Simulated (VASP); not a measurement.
# GdIn3 (Pm-3m) in VASP: notebook, part 2 of 3

VASP 6.6.1.

## 3. Single point, PBEsol, collinear spin, ferromagnetic start

This run uses another cell than the first one, of 24.10 Å³/atom.

INCAR

```
PREC     = Accurate       # precision mode
ENCUT    = 520            # plane-wave cutoff, eV
EDIFF    = 1E-6           # SCF threshold, eV
ISMEAR   = -1             # smearing method
SIGMA    = 0.15           # smearing width, eV
LREAL    = False          # projectors in reciprocal space
LASPH    = True           # aspherical terms in the spheres
NELM     = 150            # most SCF steps
ALGO     = Normal         # electronic algorithm
ISIF     = 2              # what is computed and relaxed
LWAVE    = False          # write WAVECAR
LCHARG   = False          # write CHGCAR
ISPIN    = 2              # spin polarisation
MAGMOM   = 4.9 0 0 0      # initial moments
LORBIT   = 11             # projections on sites
LMAXMIX  = 6              # l up to which the mixer works
GGA      = PS             # functional
NBANDS   = 40             # bands
```

KPOINTS

```
Automatic mesh
0
Gamma
  5 5 5
```

POSCAR

```
GdIn3
1.0
    4.5853726647      0.0000000000      0.0000000000
    0.0000000000      4.5853726647      0.0000000000
    0.0000000000      0.0000000000      4.5853726647
Gd In
1 3
Direct
    0.0000000000      0.0000000000      0.0000000000
    0.5000000000      0.0000000000      0.5000000000
    0.0000000000      0.5000000000      0.5000000000
    0.5000000000      0.5000000000      0.0000000000
```

Potentials or basis: VASP PAW PBE potentials, release 64 (Gd, In_d).

Started as:

```sh
$ cat potpaw_PBE.64/Gd/POTCAR potpaw_PBE.64/In_d/POTCAR > POTCAR
$ mpirun -np 1 vasp_std > vasp.out
```

OUTCAR:

```text
PREC = Accurate
   ENCUT = 520
   EDIFF = 1E-6
   ISMEAR = -1
   LREAL = False
   LASPH = True
   NELM = 150
   ISIF = 2
   ISPIN = 2
   LORBIT = 11
   GGA = PS

 ion  position               nearest neighbor table
   1  0.000  0.000  0.000-   2 3.24   3 3.24   4 3.24   2 3.24   3 3.24   3 3.24   4 3.24   3 3.24
                             2 3.24   4 3.24   2 3.24   4 3.24
   2  0.500  0.000  0.500-   1 3.24   3 3.24   4 3.24   1 3.24   4 3.24   3 3.24   4 3.24   4 3.24
                             1 3.24   3 3.24   1 3.24   3 3.24
   3  0.000  0.500  0.500-   1 3.24   2 3.24   4 3.24   1 3.24   4 3.24   1 3.24   2 3.24   1 3.24
                             2 3.24   4 3.24   4 3.24   2 3.24
   4  0.500  0.500  0.000-   1 3.24   2 3.24   3 3.24   2 3.24   3 3.24   1 3.24   2 3.24   2 3.24
                             1 3.24   3 3.24   3 3.24   1 3.24

  LATTYP: Found a simple cubic cell.
 ALAT       =     4.5853726647

  Lattice vectors:

 A1 = (   4.5853726647,   0.0000000000,   0.0000000000)
 A2 = (   0.0000000000,   4.5853726647,   0.0000000000)
 A3 = (   0.0000000000,   0.0000000000,   4.5853726647)

Analysis of symmetry for initial positions (statically):
=====================================================================
 Subroutine PRICEL returns:
 Original cell was already a primitive cell.

 Routine SETGRP: Setting up the symmetry group for a
 simple cubic supercell.

 Subroutine GETGRP returns: Found 48 space group operations
 (whereof 48 operations were pure point group operations)
 out of a pool of 48 trial point group operations.

The static configuration has the point symmetry O_h .

Analysis of symmetry for dynamics (positions and initial velocities):
=====================================================================
 Subroutine PRICEL returns:
 Original cell was already a primitive cell.

 Routine SETGRP: Setting up the symmetry group for a
 simple cubic supercell.

[... 157 lines left out ...]
 val. band max:        7.2216638529   @ k =   0.2000   0.2000   0.0000
 cond. band min:       7.2738694328   @ k =   0.4000   0.4000   0.0000
 fundamental gap:      0.0522055798
 Fermi energy:         7.2348266297

 spin component 1

 k-point     1 :       0.0000    0.0000    0.0000
  band No.  band energies     occupation
      1     -37.6343      1.00000
      2     -15.0832      1.00000
      3     -15.0832      1.00000
      4     -15.0832      1.00000
      5      -7.3623      1.00000
      6      -7.3611      1.00000
[... 419 lines left out ...]
     39      12.0895      0.00000
     40      15.0297      0.00000
 Fermi energy:         7.2348266297

 spin component 2

 k-point     1 :       0.0000    0.0000    0.0000
  band No.  band energies     occupation
      1     -34.5410      1.00000
      2     -12.8915      1.00000
      3     -12.8915      1.00000
      4     -12.8915      1.00000
      5      -7.3691      1.00000
      6      -7.3689      1.00000
[... 419 lines left out ...]
     39      12.8639      0.00000
     40      15.0768      0.00000

------------------------ aborting loop because EDIFF is reached ----------------------------------------

  FORCE on cell =-STRESS in cart. coord.  units (eV):
  Direction    XX          YY          ZZ          XY          YZ          ZX
  --------------------------------------------------------------------------------------
  -------------------------------------------------------------------------------------
  Total       -0.0072581     -0.0072581     -0.0072581     -0.0000000      0.0000000      0.0000000
  in kB       -0.1206171     -0.1206171     -0.1206171     -0.0000000      0.0000000      0.0000000
  external PRESSURE =      -0.1206171 kB  Pullay stress =       0.0000000 kB

 VOLUME and BASIS-vectors are now :
 -----------------------------------------------------------------------------
  energy-cutoff  :      520.00
  volume of cell :       96.41
      direct lattice vectors                 reciprocal lattice vectors
     4.585372665  0.000000000  0.000000000     0.218084782  0.000000000  0.000000000
     0.000000000  4.585372665  0.000000000     0.000000000  0.218084782  0.000000000
     0.000000000  0.000000000  4.585372665     0.000000000  0.000000000  0.218084782

 POSITION                                       TOTAL-FORCE (eV/Angst)
 -----------------------------------------------------------------------------------
      0.00000      0.00000      0.00000         0.000000      0.000000      0.000000
      2.29269      0.00000      2.29269         0.000000      0.000000      0.000000
      0.00000      2.29269      2.29269         0.000000      0.000000      0.000000
      2.29269      2.29269      0.00000         0.000000      0.000000      0.000000
 -----------------------------------------------------------------------------------
    total drift:                                0.000000      0.000000      0.000000

  FREE ENERGIE OF THE ION-ELECTRON SYSTEM (eV)
  ---------------------------------------------------
  free  energy   TOTEN  =       -23.0763432011 eV

  energy  without entropy=      -22.8966057603  energy(sigma->0) =      -22.98647448

 total charge

# of ion       s       p       d       f       tot
--------------------------------------------------
    1        2.021   5.573   0.607   7.032  15.233
    2        0.924   0.681   9.847   0.000  11.452
    3        0.924   0.681   9.847   0.000  11.452
    4        0.924   0.681   9.847   0.000  11.452
--------------------------------------------------
tot          4.794   7.616  30.147   7.032  49.589

 magnetization (x)

# of ion       s       p       d       f       tot
--------------------------------------------------
    1       -0.004  -0.073   0.093   6.748   6.764
    2       -0.014  -0.008   0.000   0.000  -0.022
    3       -0.014  -0.008   0.000   0.000  -0.022
    4       -0.014  -0.008   0.000   0.000  -0.022
--------------------------------------------------
tot         -0.048  -0.096   0.093   6.748   6.698
```

OSZICAR:

```text
N       E                     dE             d eps       ncg     rms          rms(c)
DAV:   1     0.497753408587E+03    0.49775E+03   -0.23753E+04  2240   0.593E+03
DAV:   2     0.756483131314E+02   -0.42211E+03   -0.39403E+03  2080   0.650E+02
[... 18 lines left out ...]
DAV:  21    -0.230764833021E+02   -0.63633E-04   -0.61678E-05  2464   0.131E-01    0.669E-01
DAV:  22    -0.230769010602E+02   -0.41776E-03   -0.10525E-03  2216   0.634E-01    0.403E-01
DAV:  23    -0.230765880334E+02    0.31303E-03   -0.29528E-04  1944   0.348E-01    0.214E-01
DAV:  24    -0.230763892394E+02    0.19879E-03   -0.29470E-04  1960   0.340E-01    0.163E-01
DAV:  25    -0.230763500785E+02    0.39161E-04   -0.96391E-05  2440   0.152E-01    0.579E-02
DAV:  26    -0.230763433432E+02    0.67352E-05   -0.26879E-05  2232   0.827E-02    0.854E-02
DAV:  27    -0.230763432011E+02    0.14210E-06   -0.98173E-06  2144   0.342E-02
   1 F= -.23076343E+02 E0= -.22986474E+02  d E =-.179737E+00  mag=     6.9297
```

stdout:

```text
POSCAR found type information on POSCAR GdIn
 POSCAR found :  2 types and       4 ions
 scaLAPACK will be used
 -----------------------------------------------------------------------------
|                                                                             |
|                                                                             |
|     You enforced a specific xc type in the INCAR file but a different       |
|     I HOPE YOU KNOW WHAT YOU ARE DOING!                                     |
|                                                                             |
 -----------------------------------------------------------------------------

 LDA part: xc-table for (Slater+PW92), standard interpolation
 POSCAR, INCAR and KPOINTS ok, starting setup
 FFT: planning ... GRIDC
 FFT: planning ... GRID_SOFT
 FFT: planning ... GRID
 WAVECAR not read
 entering main loop
```

Run time: 3.8 min. Hardware: 1 thread of Intel Xeon 8259CL, shared host; peak memory 0.28 GiB.

Results:

- Free energy: -23.0763 eV
- Pressure: 0.0 GPa
- Net moment: 6.93 μB per cell
- Site moments: Gd +6.76; In -0.02 μB
- Valence electrons inside the program's atomic spheres: Gd 15.23; In 11.45

Caveat: the PAW data sets were made with another functional, which shifts forces and pressure a little; spin-orbit coupling is left out, which moves the levels of the heavy elements; semilocal functionals describe open f shells poorly, which spoils levels, moments and volumes. The state reached can hang on the start; a lower one may exist.

[end of part 2 of 3]
